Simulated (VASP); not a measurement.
# Pt2W (Immm) in VASP: notebook

Pt2W is run at these levels: PBEsol; tasks: single point.

Everything below comes from runs of VASP 6.6.1. Logs are shortened: lines on timing, memory, paths and dates and some standing lists are left out, and cuts for length are marked.

### 1 The cell of the first run

The structure is orthorhombic, space group Immm (No. 71). The conventional cell has a = 2.809 Å, b = 4.017 Å, c = 8.416 Å, α = 90.00°, β = 90.00°, γ = 90.00°. Pt (site symmetry mm2) has 7 Pt at 2.75 to 2.85 Å and 5 W at 2.81 to 2.83 Å within 3.6 Å. W (site symmetry mmm) has 2 W at 2.81 Å and 10 Pt at 2.81 to 2.83 Å within 3.7 Å.

### 2 Single point, PBEsol (volume scaled by 1.04)

Contents of INCAR:

```
SYSTEM = Pt2W
  PREC = Accurate
  ENCUT = 520
  EDIFF = 1E-6
  ISMEAR = -1
  SIGMA = 0.05
  LREAL = .False.
  LASPH = .True.
  NELM = 60
  ALGO = Fast
  ISIF = 2
  LWAVE = .False.
  LCHARG = .False.
  GGA = PS
  NBANDS = 24
```

Contents of KPOINTS:

```
Automatic mesh
0
Gamma
  12 12 12
  0 0 0
```

Contents of POSCAR:

```
Pt2W
1.0
   -1.4046100033      2.0082875996      4.2079172674
    1.4046100033     -2.0082875996      4.2079172674
    1.4046100033      2.0082875996     -4.2079172674
Pt W
2 1
Direct
    0.3367753000      0.3367753000      0.0000000000
    0.6632247000      0.6632247000      0.0000000000
    0.0000000000      0.0000000000      0.0000000000
```

Potentials or basis: VASP PAW PBE potentials, release 64 (Pt, W_sv).

Launch:

```
> cat potpaw_PBE.64/Pt/POTCAR potpaw_PBE.64/W_sv/POTCAR > POTCAR
> mpirun -np 1 vasp_std > vasp.out
```

OUTCAR:

```text
SYSTEM = Pt2W
   PREC = Accurate
   ENCUT = 520
   EDIFF = 1E-6
   ISMEAR = -1
   LREAL = .False.
   LASPH = .True.
   NELM = 60
   ISIF = 2
   GGA = PS

 ion  position               nearest neighbor table
   1  0.337  0.337  0.000-   2 2.75   3 2.81   3 2.81   3 2.81   3 2.81   3 2.83   2 2.85   2 2.85
                             2 2.85   2 2.85
   2  0.663  0.663  0.000-   1 2.75   3 2.81   3 2.81   3 2.81   3 2.81   3 2.83   1 2.85   1 2.85
                             1 2.85   1 2.85
   3  0.000  0.000  0.000-   2 2.81   2 2.81   2 2.81   1 2.81   2 2.81   1 2.81   1 2.81   1 2.81
                             1 2.83   2 2.83

  LATTYP: Found a body centered orthorhombic cell.
 ALAT       =     2.8092200066
 B/A-ratio  =     1.4297830678
 C/A-ratio  =     2.9957904739

  Lattice vectors:

 A1 = (  -1.4046100033,   2.0082875996,   4.2079172674)
 A2 = (   1.4046100033,  -2.0082875996,   4.2079172674)
 A3 = (   1.4046100033,   2.0082875996,  -4.2079172674)

Analysis of symmetry for initial positions (statically):
=====================================================================
 Subroutine PRICEL returns:
 Original cell was already a primitive cell.

 Routine SETGRP: Setting up the symmetry group for a
 body centered orthorhombic supercell.

 Subroutine GETGRP returns: Found  8 space group operations
 (whereof  8 operations were pure point group operations)
 out of a pool of  8 trial point group operations.

The static configuration has the point symmetry D_2h.

Analysis of symmetry for dynamics (positions and initial velocities):
=====================================================================
 Subroutine PRICEL returns:
 Original cell was already a primitive cell.

 Routine SETGRP: Setting up the symmetry group for a
 body centered orthorhombic supercell.

 Subroutine GETGRP returns: Found  8 space group operations
 (whereof  8 operations were pure point group operations)
 out of a pool of  8 trial point group operations.

The dynamic configuration has the point symmetry D_2h.

 Subroutine INISYM returns: Found  8 space group operations
 (whereof  8 operations are pure point group operations),
 and found     1 'primitive' translations

----------------------------------------------------------------------------------------

                                     Primitive cell

[... 88 lines left out ...]
   LSORBIT =      F    spin-orbit coupling
   LASPH  =      T    aspherical Exc in radial PAW
   ENCUT  =  520.0 eV  38.22 Ry    6.18 a.u.   9.05  9.05  9.05*2*pi/ulx,y,z
   NELM   =     60;   NELMIN=  2; NELMDL= -5     # of ELM steps
   EDIFF  = 0.1E-05   stopping-criterion for ELM
   LREAL  =      F    real-space projection
   EDIFFG = 0.1E-04   stopping-criterion for IOM
   NSW    =      0    number of steps for IOM
   IBRION =     -1    ionic relax: 0-MD 1-quasi-New 2-CG
   NFREE  =      0    steps in history (QN), initial steepest desc. (CG)
   ISIF   =      2    stress and relaxation
   ISYM   =      2    0-nonsym 1-usesym 2-fastsym
   POTIM  = 0.5000    time-step for ionic-motion
   TEBEG  =    0.0;   TEEND  =   0.0 temperature during run
   PSTRESS=    0.0 pullay stress
   NELECT =      34.0000    total number of electrons
   NUPDOWN=      -1.0000    fix difference up-down
   EMIN   =  10.00;   EMAX   =-10.00  energy-range for DOS
   EFERMI =   0.00;   METHOD = LEGACY
   ISMEAR =    -1;   SIGMA  =   0.05  broadening in eV -4-tet -1-fermi 0-gaus
   EFERMI_NEDOS =   21; number of points for ismear=-14 and -15
   IALGO  =     68    algorithm
   IMIX   =      4    mixing-type and parameters
     AMIX     =   0.40;   BMIX     =  1.00
     AMIX_MAG =   1.60;   BMIX_MAG =  1.00
  volume/ion in A,a.u.               =      15.83       106.80
  Fermi-wavevector in a.u.,A,eV,Ry     =   1.464642  2.767772 29.186899  2.145177
  Thomas-Fermi vector in A             =   2.580594
   LORBIT       =      0    0 simple, 1 ext, 2 COOP (PROOUT), +10 PAW based schemes
   GGA     = PS    functional components
   LHFCALC =     F    Hartree Fock is set to
   AEXX    =    0.0000 exact exchange contribution
   IVDW    =     0    specifies the selected vdW correction
   LEPSILON=     F    determine dielectric tensor
   LRPA    =     F    only Hartree local field effects (RPA)
 non-spin polarized calculation
 RMM-DIIS sequential band-by-band and
  energy-cutoff  :      520.00
  volume of cell :       47.48
 maximum number of plane-waves:      1299
   NGX = 19   NGY = 19   NGZ = 19

 number of electron      34.0000002 magnetization

 Free energy of the ion-electron system (eV)
  ---------------------------------------------------
  ext. energy  EPLUGINS =         0.00000000
  ---------------------------------------------------
  free energy    TOTEN  =       -28.72807952 eV

  energy without entropy =      -28.71479017  energy(sigma->0) =      -28.72143485

 E-fermi :  11.0039     XC(G=0): -13.5001

 val. band max:       11.0038251239   @ k =  -0.2500   0.3333   0.0833
 cond. band min:      11.0061275225   @ k =   0.5000   0.1667   0.0833
 fundamental gap:      0.0023023986
 Fermi energy:        11.0038700813

 k-point     1 :       0.0000    0.0000    0.0000
  band No.  band energies     occupation
      1     -63.7126      2.00000
      2     -27.9290      2.00000
      3     -27.8814      2.00000
      4     -27.4048      2.00000
      5       0.8124      2.00000
      6       5.0573      2.00000
[... 637 lines left out ...]
     23      18.0050      0.00000
     24      21.6526      0.00000

 [... further k-points ...]

------------------------ aborting loop because EDIFF is reached ----------------------------------------

  FORCE on cell =-STRESS in cart. coord.  units (eV):
  Direction    XX          YY          ZZ          XY          YZ          ZX
  --------------------------------------------------------------------------------------
  -------------------------------------------------------------------------------------
  Total       -4.3625028     -4.9435731     -4.7475043      0.0000000      0.0000000      0.0000000
  in kB     -147.2100492   -166.8179167   -160.2016920      0.0000000      0.0000000      0.0000000
  external PRESSURE =    -158.0765526 kB  Pullay stress =       0.0000000 kB

 VOLUME and BASIS-vectors are now :
 -----------------------------------------------------------------------------
  energy-cutoff  :      520.00
  volume of cell :       47.48
      direct lattice vectors                 reciprocal lattice vectors
    -1.404610003  2.008287600  4.207917267     0.000000000  0.248968325  0.118823629
     1.404610003 -2.008287600  4.207917267     0.355970696  0.000000000  0.118823629
     1.404610003  2.008287600 -4.207917267     0.355970696  0.248968325  0.000000000

 POSITION                                       TOTAL-FORCE (eV/Angst)
 -----------------------------------------------------------------------------------
      0.00000      0.00000      2.83425         0.000000      0.000000      0.087668
      0.00000      0.00000      5.58159        -0.000000     -0.000000     -0.087668
      0.00000      0.00000      0.00000        -0.000000      0.000000      0.000000
 -----------------------------------------------------------------------------------
    total drift:                               -0.000000     -0.000000      0.000000

  FREE ENERGIE OF THE ION-ELECTRON SYSTEM (eV)
  ---------------------------------------------------
  free  energy   TOTEN  =       -28.7280795238 eV

  energy  without entropy=      -28.7147901663  energy(sigma->0) =      -28.72143485
```

OSZICAR:

```text
N       E                     dE             d eps       ncg     rms          rms(c)
DAV:   1     0.259654753167E+03    0.25965E+03   -0.17265E+04 13440   0.149E+03
DAV:   2    -0.220815463740E+02   -0.28174E+03   -0.26825E+03 15584   0.389E+02
DAV:   3    -0.305890821653E+02   -0.85075E+01   -0.83757E+01 15320   0.664E+01
DAV:   4    -0.306645264956E+02   -0.75444E-01   -0.75429E-01 15096   0.643E+00
DAV:   5    -0.306656178500E+02   -0.10914E-02   -0.10913E-02 15768   0.787E-01    0.237E+01
RMM:   6    -0.290454057072E+02    0.16202E+01   -0.28170E+00 13524   0.113E+01    0.102E+01
RMM:   7    -0.289373943508E+02    0.10801E+00   -0.13267E+00 15090   0.698E+00    0.344E+00
RMM:   8    -0.287373874261E+02    0.20001E+00   -0.25591E-01 15389   0.308E+00    0.196E+00
RMM:   9    -0.287289245062E+02    0.84629E-02   -0.35070E-02 14941   0.128E+00    0.482E-01
RMM:  10    -0.287279933560E+02    0.93115E-03   -0.69356E-03 15632   0.579E-01    0.110E-01
RMM:  11    -0.287280679124E+02   -0.74556E-04   -0.10969E-03 17305   0.215E-01    0.589E-02
RMM:  12    -0.287280753147E+02   -0.74023E-05   -0.19297E-04 16611   0.893E-02    0.238E-02
RMM:  13    -0.287280798360E+02   -0.45213E-05   -0.48052E-05 16557   0.463E-02    0.145E-02
RMM:  14    -0.287280794342E+02    0.40184E-06   -0.12739E-05 15732   0.235E-02    0.405E-03
RMM:  15    -0.287280795238E+02   -0.89572E-07   -0.22542E-06  9290   0.937E-03
   1 F= -.28728080E+02 E0= -.28721435E+02  d E =-.132894E-01
```

It took 3 min on 1 thread of Intel Xeon 6975P-C (Granite Rapids), shared host; peak memory 0.44 GiB.

Results:

- Free energy: -28.7281 eV
- Pressure: -15.8 GPa
- Largest force: 0.088 eV/Å
- Band gap on the k mesh: zero (band 17 reaches 11.87 eV, above the bottom of band 18 at 9.72 eV)

Forces in eV/Å, atoms in the order of the input:
```
Pt   0.000  0.000  0.088
Pt   0.000  0.000 -0.088
W    0.000  0.000  0.000
```

Stress tensor (GPa, compression positive):
```
-14.72   0.00   0.00
  0.00 -16.68   0.00
  0.00   0.00 -16.02
```

Caveat: the PAW data sets were made with another functional, which shifts forces and pressure a little; spin-orbit coupling is left out, which moves the levels of the heavy elements.

### 3 Single point, PBEsol (volume scaled by 1.06)

Contents of INCAR:

```
SYSTEM = Pt2W
PREC = Accurate
ENCUT = 520
EDIFF = 1E-7
ISMEAR = -1
SIGMA = 0.05
LREAL = .False.
LASPH = .True.
NELM = 100
ALGO = Fast
ISIF = 2
LWAVE = .False.
LCHARG = .False.
GGA = PS
NBANDS = 24
```

KPOINTS is that of step 2.

Contents of POSCAR:

```
Pt2W
1.0
   -1.4135568051      2.0210795852      4.2347200109
    1.4135568051     -2.0210795852      4.2347200109
    1.4135568051      2.0210795852     -4.2347200109
Pt W
2 1
Direct
    0.3367753000      0.3367753000      0.0000000000
    0.6632247000      0.6632247000      0.0000000000
    0.0000000000      0.0000000000      0.0000000000
```

Potentials or basis: VASP PAW PBE potentials, release 64 (Pt, W_sv).

Launch:

```
> cat potpaw_PBE.64/Pt/POTCAR potpaw_PBE.64/W_sv/POTCAR > POTCAR
> mpirun -np 1 vasp_std > vasp.out
```

Run time: 3.3 min. Hardware: 1 thread of Intel Xeon 6975P-C (Granite Rapids), shared host; peak memory 0.45 GiB.

The run converged. Its results:

```
Free energy            : -28.6258 eV
Pressure               : -20.2 GPa
Largest force          : 0.126 eV/Å
Band gap on the k mesh : zero (band 17 reaches 11.52 eV, above the bottom of band 18 at 9.43 eV)
```

Forces on the atoms (eV/Å):
```
Pt   0.000  0.000  0.126
Pt   0.000  0.000 -0.126
W    0.000  0.000  0.000
```

Stress tensor (GPa, compression positive):
```
-19.09   0.00   0.00
  0.00 -21.14   0.00
  0.00   0.00 -20.48
```

Levels at points of the mesh, in eV from the Fermi level:
```csv
k point,band 13,band 14,band 15,band 16,band 17,band 18,band 19,band 20,band 21,band 22
"(0.00, 0.00, 0.00)",-2.90,-2.32,-2.03,-1.95,-1.24,-0.76,1.36,2.35,3.65,5.71
"(0.50, 0.00, 0.00)",-2.89,-2.17,-2.05,-1.59,-1.06,-0.56,0.82,1.46,2.05,2.42
"(0.00, 0.50, 0.00)",-1.97,-1.59,0.15,0.35,0.69,1.44,1.49,1.75,2.18,5.34
"(0.50, 0.50, 0.00)",-2.50,-2.50,-0.65,-0.56,-0.41,0.57,1.10,2.85,4.51,5.74
"(0.50, 0.50, 0.50)",-2.86,-2.07,-1.87,-1.72,-0.97,1.48,1.64,1.66,2.15,2.62
```

Caveat: the PAW data sets were made with another functional, which shifts forces and pressure a little; spin-orbit coupling is left out, which moves the levels of the heavy elements.
